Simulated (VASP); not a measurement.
# Ca3Y (I4/mmm) in VASP: notebook

Runs on Ca3Y. Level: PBEsol+D4. Tasks: single point.

Program: VASP 6.6.1. These are calculated values, not measurements. Logs are shortened: lines on timing, memory, paths and dates and some standing lists are left out, and cuts for length are marked.

## (1) The cell of the first run

The structure is tetragonal, space group I4/mmm (No. 139). Conventional cell: a = 5.388 Å, b = 5.388 Å, c = 10.924 Å, α = 90.00°, β = 90.00°, γ = 90.00°. Within 5.0 Å of Ca (site symmetry -4m2) lie 8 Ca at 3.81 to 3.84 Å and 4 Y at 3.84 Å. Within 5.0 Å of Ca (site symmetry 4/mmm) lie 4 Y at 3.81 Å and 8 Ca at 3.84 Å. Y (site symmetry 4/mmm) has 12 Ca at 3.81 to 3.84 Å within 5.0 Å.

## (2) Single point, PBEsol+D4

The input, INCAR:

```
SYSTEM = Ca3Y
PREC = Accurate
ENCUT = 520
EDIFF = 1E-6
ISMEAR = 1
SIGMA = 0.15
LREAL = .FALSE.
LASPH = .TRUE.
NELM = 60
ALGO = Normal
ISIF = 2
LWAVE = .FALSE.
LCHARG = .TRUE.
GGA = PS
IVDW = 13
LELF = .TRUE.
LVHAR = .TRUE.
NBANDS = 28
```

The input, KPOINTS:

```
regular mesh
0
G
  6 6 6
  0 0 0
```

The input, POSCAR:

```
Ca3Y
1.0
   -2.6942470000      2.6942470000      5.4619680000
    2.6942470000     -2.6942470000      5.4619680000
    2.6942470000      2.6942470000     -5.4619680000
Ca Y
3 1
Direct
    0.7500000000      0.2500000000      0.5000000000
    0.2500000000      0.7500000000      0.5000000000
    0.5000000000      0.5000000000      0.0000000000
    0.0000000000      0.0000000000      0.0000000000
```

Potentials or basis: VASP PAW PBE potentials, release 64 (Ca_sv, Y_sv).

Launch:

```console
$ cat potpaw_PBE.64/Ca_sv/POTCAR potpaw_PBE.64/Y_sv/POTCAR > POTCAR
$ mpirun -np 1 vasp_std > vasp.out
```

OUTCAR:

```text
SYSTEM = Ca3Y
   PREC = Accurate
   ENCUT = 520
   EDIFF = 1E-6
   ISMEAR = 1
   LREAL = .FALSE.
   LASPH = .TRUE.
   NELM = 60
   ISIF = 2
   GGA = PS
   IVDW = 13

 ion  position               nearest neighbor table
   1  0.750  0.250  0.500-
   2  0.250  0.750  0.500-
   3  0.500  0.500  0.000-
   4  0.000  0.000  0.000-

  LATTYP: Found a body centered tetragonal cell.
 ALAT       =     5.3884940000
 C/A-ratio  =     2.0272706994

  Lattice vectors:

 A1 = (  -2.6942470000,   2.6942470000,   5.4619680000)
 A2 = (   2.6942470000,  -2.6942470000,   5.4619680000)
 A3 = (   2.6942470000,   2.6942470000,  -5.4619680000)

Analysis of symmetry for initial positions (statically):
=====================================================================
 Subroutine PRICEL returns:
 Original cell was already a primitive cell.

 Routine SETGRP: Setting up the symmetry group for a
 body centered tetragonal supercell.

 Subroutine GETGRP returns: Found 16 space group operations
 (whereof 16 operations were pure point group operations)
 out of a pool of 16 trial point group operations.

The static configuration has the point symmetry D_4h.

Analysis of symmetry for dynamics (positions and initial velocities):
=====================================================================
 Subroutine PRICEL returns:
 Original cell was already a primitive cell.

 Routine SETGRP: Setting up the symmetry group for a
 body centered tetragonal supercell.

 Subroutine GETGRP returns: Found 16 space group operations
 (whereof 16 operations were pure point group operations)
 out of a pool of 16 trial point group operations.

The dynamic configuration has the point symmetry D_4h.

 Subroutine INISYM returns: Found 16 space group operations
 (whereof 16 operations are pure point group operations),
 and found     1 'primitive' translations

----------------------------------------------------------------------------------------

                                     Primitive cell

  volume of cell :     158.5930

  direct lattice vectors                    reciprocal lattice vectors
    -2.694247000  2.694247000  5.461968000     0.000000000  0.185580609  0.091542096
     2.694247000 -2.694247000  5.461968000     0.185580609  0.000000000  0.091542096
     2.694247000  2.694247000 -5.461968000     0.185580609  0.185580609  0.000000000

  length of vectors
     6.659656765  6.659656765  6.659656765     0.206930225  0.206930225  0.262450615

  position of ions in fractional coordinates (direct lattice)
     0.750000000  0.250000000  0.500000000
     0.250000000  0.750000000  0.500000000
     0.500000000  0.500000000  0.000000000
     0.000000000  0.000000000  0.000000000

  ion indices of the primitive-cell ions
   primitive index   ion index
                 1           1
                 2           2
                 3           3
                 4           4

----------------------------------------------------------------------------------------

 KPOINTS: regular mesh

Automatic generation of k-mesh.
 Grid dimensions read from file:
 generate k-points for:    6    6    6

 Generating k-lattice:

  Cartesian coordinates                     Fractional coordinates (reciprocal lattice)
     0.000000000  0.030930102  0.015257016     0.166666667  0.000000000 -0.000000000
     0.030930102  0.000000000  0.015257016     0.000000000  0.166666667 -0.000000000
     0.030930102  0.030930102  0.000000000     0.000000000  0.000000000  0.166666667

  Length of vectors
     0.034488371  0.034488371  0.043741769

  Shift w.r.t. Gamma in fractional coordinates (k-lattice)
     0.000000000  0.000000000  0.000000000

 Subroutine IBZKPT returns following result:
 ===========================================

 Found     30 irreducible k-points:

 Following reciprocal coordinates:
            Coordinates               Weight
  0.000000  0.000000  0.000000      1.000000
  0.166667 -0.000000  0.000000      8.000000
  0.333333  0.000000  0.000000      8.000000
  0.500000 -0.000000  0.000000      4.000000
  0.166667  0.166667  0.000000      8.000000
  0.333333  0.166667  0.000000     16.000000
[... 16 lines left out ...]
 -0.333333 -0.333333  0.166667      8.000000
 -0.166667 -0.333333  0.166667      8.000000
 [... further k-points ...]
   k-points           NKPTS =     30   k-points in BZ     NKDIM =     30   number of bands    NBANDS=     28
   number of dos      NEDOS =    301   number of ions     NIONS =      4
   total plane-waves  NPLWV = 125000
   dimension x,y,z NGX =    50 NGY =   50 NGZ =   50
   dimension x,y,z NGXF=   100 NGYF=  100 NGZF=  100
   ions per type =               3   1
   NGX,Y,Z   is equivalent  to a cutoff of  12.48, 12.48, 12.48 a.u.
   NGXF,Y,Z  is equivalent  to a cutoff of  24.96, 24.96, 24.96 a.u.
 SYSTEM =  Ca3Y
   PREC   = accura    normal or accurate (medium, high low for compatibility)
   ISTART =      0    job   : 0-new  1-cont  2-samecut
   ICHARG =      2    charge: 1-file 2-atom 10-const
   ISPIN  =      1    spin polarized calculation?
   LNONCOLLINEAR =      F non collinear calculations
   LSORBIT =      F    spin-orbit coupling
   LASPH  =      T    aspherical Exc in radial PAW
   ENCUT  =  520.0 eV  38.22 Ry    6.18 a.u.  12.38 12.38 12.38*2*pi/ulx,y,z
   NELM   =     60;   NELMIN=  2; NELMDL= -5     # of ELM steps
   EDIFF  = 0.1E-05   stopping-criterion for ELM
   LREAL  =      F    real-space projection
   EDIFFG = 0.1E-04   stopping-criterion for IOM
   NSW    =      0    number of steps for IOM
   IBRION =     -1    ionic relax: 0-MD 1-quasi-New 2-CG
   NFREE  =      0    steps in history (QN), initial steepest desc. (CG)
   ISIF   =      2    stress and relaxation
   ISYM   =      2    0-nonsym 1-usesym 2-fastsym
   POTIM  = 0.5000    time-step for ionic-motion
   TEBEG  =    0.0;   TEEND  =   0.0 temperature during run
   PSTRESS=    0.0 pullay stress
   NELECT =      41.0000    total number of electrons
   NUPDOWN=      -1.0000    fix difference up-down
   EMIN   =  10.00;   EMAX   =-10.00  energy-range for DOS
   EFERMI =   0.00;   METHOD = LEGACY
   ISMEAR =     1;   SIGMA  =   0.15  broadening in eV -4-tet -1-fermi 0-gaus
   EFERMI_NEDOS =   21; number of points for ismear=-14 and -15
   IALGO  =     38    algorithm
   IMIX   =      4    mixing-type and parameters
     AMIX     =   0.40;   BMIX     =  1.00
     AMIX_MAG =   1.60;   BMIX_MAG =  1.00
  volume/ion in A,a.u.               =      39.65       267.56
  Fermi-wavevector in a.u.,A,eV,Ry     =   1.042897  1.970790 14.798164  1.087634
  Thomas-Fermi vector in A             =   2.177583
   LORBIT       =      0    0 simple, 1 ext, 2 COOP (PROOUT), +10 PAW based schemes
   GGA     = PS    functional components
   LHFCALC =     F    Hartree Fock is set to
   AEXX    =    0.0000 exact exchange contribution
   IVDW    =    13    specifies the selected vdW correction
   LEPSILON=     F    determine dielectric tensor
   LRPA    =     F    only Hartree local field effects (RPA)
 non-spin polarized calculation
 Methfessel and Paxton  Order N= 1 SIGMA  =   0.15
  energy-cutoff  :      520.00
  volume of cell :      158.59
 maximum number of plane-waves:      4300
 NGX is ok and might be reduce to    50
   NGX = 25   NGY = 25   NGZ = 25

 number of electron      41.0000003 magnetization

 Free energy of the ion-electron system (eV)
  ---------------------------------------------------
  ext. energy  EPLUGINS =         0.00000000
  ---------------------------------------------------
  free energy    TOTEN  =       -12.63708456 eV

  energy without entropy =      -12.65056620  energy(sigma->0) =      -12.64157844

 E-fermi :   2.1366     XC(G=0):  -8.2213

 val. band max:        2.1135489364   @ k =   0.5000   0.5000   0.0000
 cond. band min:       2.1373234389   @ k =   0.3333   0.3333   0.0000
 fundamental gap:      0.0237745025
 Fermi energy:         2.1366259395

 k-point     1 :       0.0000    0.0000    0.0000
  band No.  band energies     occupation
      1     -41.5008      2.00000
      2     -39.4138      2.00000
      3     -39.3971      2.00000
      4     -39.3899      2.00000
      5     -21.4560      2.00000
      6     -21.4560      2.00000
[... 20 lines left out ...]
     27       4.3027     -0.00000
     28       4.4071     -0.00000

 k-point     2 :       0.1667   -0.0000    0.0000
  band No.  band energies     occupation
      1     -41.5008      2.00000
      2     -39.4125      2.00000
      3     -39.3979      2.00000
      4     -39.3903      2.00000
      5     -21.4564      2.00000
      6     -21.4555      2.00000
[... 20 lines left out ...]
     27       4.1560     -0.00000
     28       4.4320     -0.00000

 k-point     3 :       0.3333    0.0000    0.0000
  band No.  band energies     occupation
      1     -41.5007      2.00000
      2     -39.4090      2.00000
      3     -39.4004      2.00000
      4     -39.3913      2.00000
      5     -21.4572      2.00000
      6     -21.4543      2.00000
[... 20 lines left out ...]
     27       3.7006     -0.00000
     28       4.5043     -0.00000

 k-point     4 :       0.5000   -0.0000    0.0000
  band No.  band energies     occupation
      1     -41.5007      2.00000
      2     -39.4052      2.00000
      3     -39.4036      2.00000
      4     -39.3919      2.00000
      5     -21.4576      2.00000
      6     -21.4538      2.00000
[... 578 lines left out ...]
     27       3.4858     -0.00000
     28       4.2043     -0.00000

 k-point    23 :      -0.3333   -0.3333    0.1667
  band No.  band energies     occupation
      1     -41.5007      2.00000
      2     -39.4095      2.00000
      3     -39.3987      2.00000
      4     -39.3926      2.00000
      5     -21.4579      2.00000
      6     -21.4559      2.00000
[... 20 lines left out ...]
     27       3.6069     -0.00000
     28       4.4518     -0.00000

 k-point    24 :      -0.1667   -0.3333    0.1667
  band No.  band energies     occupation
      1     -41.5007      2.00000
      2     -39.4112      2.00000
      3     -39.3980      2.00000
      4     -39.3916      2.00000
      5     -21.4570      2.00000
      6     -21.4560      2.00000
[... 20 lines left out ...]
     27       3.8507     -0.00000
     28       4.4652     -0.00000

 [... further k-points ...]

------------------------ aborting loop because EDIFF is reached ----------------------------------------

  DFT-D4 for vdW energy calculation

  Edisp (eV):   -0.24493

  FORCE on cell =-STRESS in cart. coord.  units (eV):
  Direction    XX          YY          ZZ          XY          YZ          ZX
  --------------------------------------------------------------------------------------
  -------------------------------------------------------------------------------------
  Total      -1.22942    -1.22942    -1.40029     0.00000     0.00000     0.00000
  in kB     -12.42017   -12.42017   -14.14636     0.00000     0.00000     0.00000
  external pressure =      -13.00 kB  Pullay stress =        0.00 kB

 VOLUME and BASIS-vectors are now :
 -----------------------------------------------------------------------------
  energy-cutoff  :      520.00
  volume of cell :      158.59
      direct lattice vectors                 reciprocal lattice vectors
    -2.694247000  2.694247000  5.461968000     0.000000000  0.185580609  0.091542096
     2.694247000 -2.694247000  5.461968000     0.185580609  0.000000000  0.091542096
     2.694247000  2.694247000 -5.461968000     0.185580609  0.185580609  0.000000000

 POSITION                                       TOTAL-FORCE (eV/Angst)
 -----------------------------------------------------------------------------------
      0.00000      2.69425      2.73098         0.000000      0.000000     -0.000000
      2.69425      0.00000      2.73098        -0.000000     -0.000000      0.000000
      0.00000      0.00000      5.46197         0.000000      0.000000      0.000000
      0.00000      0.00000      0.00000         0.000000      0.000000      0.000000
 -----------------------------------------------------------------------------------
    total drift:                               -0.000000      0.000000     -0.000000

  FREE ENERGIE OF THE ION-ELECTRON SYSTEM (eV)
  ---------------------------------------------------
  free  energy   TOTEN  =       -12.8820150062 eV

  energy  without entropy=      -12.8954966416  energy(sigma->0) =      -12.88650888
```

It took 1.9 min on 1 thread of Intel Xeon Platinum 8559C (Emerald Rapids), shared host; peak memory 0.43 GiB.

What came out:

```yaml
Free_energy: -12.8820 eV
Pressure: -1.3 GPa
Dispersion_energy_per_atom: -0.061 eV
```

Stress tensor (GPa, compression positive):
```
-1.24  0.00  0.00
 0.00 -1.24  0.00
 0.00  0.00 -1.41
```

Caveat: the PAW data sets were made with another functional, which shifts forces and pressure a little; pairwise dispersion overbinds metals, which lowers pressure and volume.

## (3) Single point, PBEsol+D4

The input, INCAR:

```
PREC     = Accurate       # precision mode
ENCUT    = 520            # plane-wave cutoff, eV
EDIFF    = 1E-7           # SCF threshold, eV
ISMEAR   = 1              # smearing method
SIGMA    = 0.15           # smearing width, eV
LREAL    = False          # projectors in reciprocal space
LASPH    = True           # aspherical terms in the spheres
NELM     = 60             # most SCF steps
ALGO     = Normal         # electronic algorithm
ISIF     = 2              # what is computed and relaxed
LWAVE    = False          # write WAVECAR
LCHARG   = True           # write CHGCAR
GGA      = PS             # functional
IVDW     = 13             # dispersion correction
LELF     = True           # ELF
LVHAR    = True         
NBANDS   = 28             # bands
```

The input, KPOINTS:

```
regular mesh
0
Gamma
  6 6 6
```

POSCAR is that of step 2.

Potentials or basis: VASP PAW PBE potentials, release 64 (Ca_sv, Y_sv).

Launch:

```console
$ cat potpaw_PBE.64/Ca_sv/POTCAR potpaw_PBE.64/Y_sv/POTCAR > POTCAR
$ mpirun -np 1 vasp_std > vasp.out
```

OUTCAR:

```text
PREC = Accurate
   ENCUT = 520
   EDIFF = 1E-7
   ISMEAR = 1
   LREAL = False
   LASPH = True
   NELM = 60
   ISIF = 2
   GGA = PS
   IVDW = 13

 ion  position               nearest neighbor table
   1  0.750  0.250  0.500-
   2  0.250  0.750  0.500-
   3  0.500  0.500  0.000-
   4  0.000  0.000  0.000-

  LATTYP: Found a body centered tetragonal cell.
 ALAT       =     5.3884940000
 C/A-ratio  =     2.0272706994

  Lattice vectors:

[... 937 lines left out ...]

  DFT-D4 for vdW energy calculation

  Edisp (eV):   -0.24493

  FORCE on cell =-STRESS in cart. coord.  units (eV):
  Direction    XX          YY          ZZ          XY          YZ          ZX
  --------------------------------------------------------------------------------------
  -------------------------------------------------------------------------------------
  Total      -1.22870    -1.22870    -1.39959     0.00000    -0.00000     0.00000
  in kB     -12.41290   -12.41290   -14.13934     0.00000    -0.00000     0.00000
  external pressure =      -12.99 kB  Pullay stress =        0.00 kB

 VOLUME and BASIS-vectors are now :
 -----------------------------------------------------------------------------
  energy-cutoff  :      520.00
  volume of cell :      158.59
      direct lattice vectors                 reciprocal lattice vectors
    -2.694247000  2.694247000  5.461968000     0.000000000  0.185580609  0.091542096
     2.694247000 -2.694247000  5.461968000     0.185580609  0.000000000  0.091542096
     2.694247000  2.694247000 -5.461968000     0.185580609  0.185580609  0.000000000

 POSITION                                       TOTAL-FORCE (eV/Angst)
 -----------------------------------------------------------------------------------
      0.00000      2.69425      2.73098        -0.000000     -0.000000     -0.000000
      2.69425      0.00000      2.73098         0.000000     -0.000000      0.000000
      0.00000      0.00000      5.46197         0.000000      0.000000     -0.000000
      0.00000      0.00000      0.00000         0.000000      0.000000     -0.000000
 -----------------------------------------------------------------------------------
    total drift:                               -0.000000      0.000000     -0.000000

  FREE ENERGIE OF THE ION-ELECTRON SYSTEM (eV)
  ---------------------------------------------------
  free  energy   TOTEN  =       -12.8820150547 eV

  energy  without entropy=      -12.8954965311  energy(sigma->0) =      -12.88650888
```

Run time: 2 min. Hardware: 1 thread of Intel Xeon Platinum 8559C (Emerald Rapids), shared host; peak memory 0.44 GiB.

Results:

```yaml
Free_energy: -12.8820 eV
Pressure: -1.3 GPa
Dispersion_energy_per_atom: -0.061 eV
```

Caveat: the PAW data sets were made with another functional, which shifts forces and pressure a little; pairwise dispersion overbinds metals, which lowers pressure and volume.
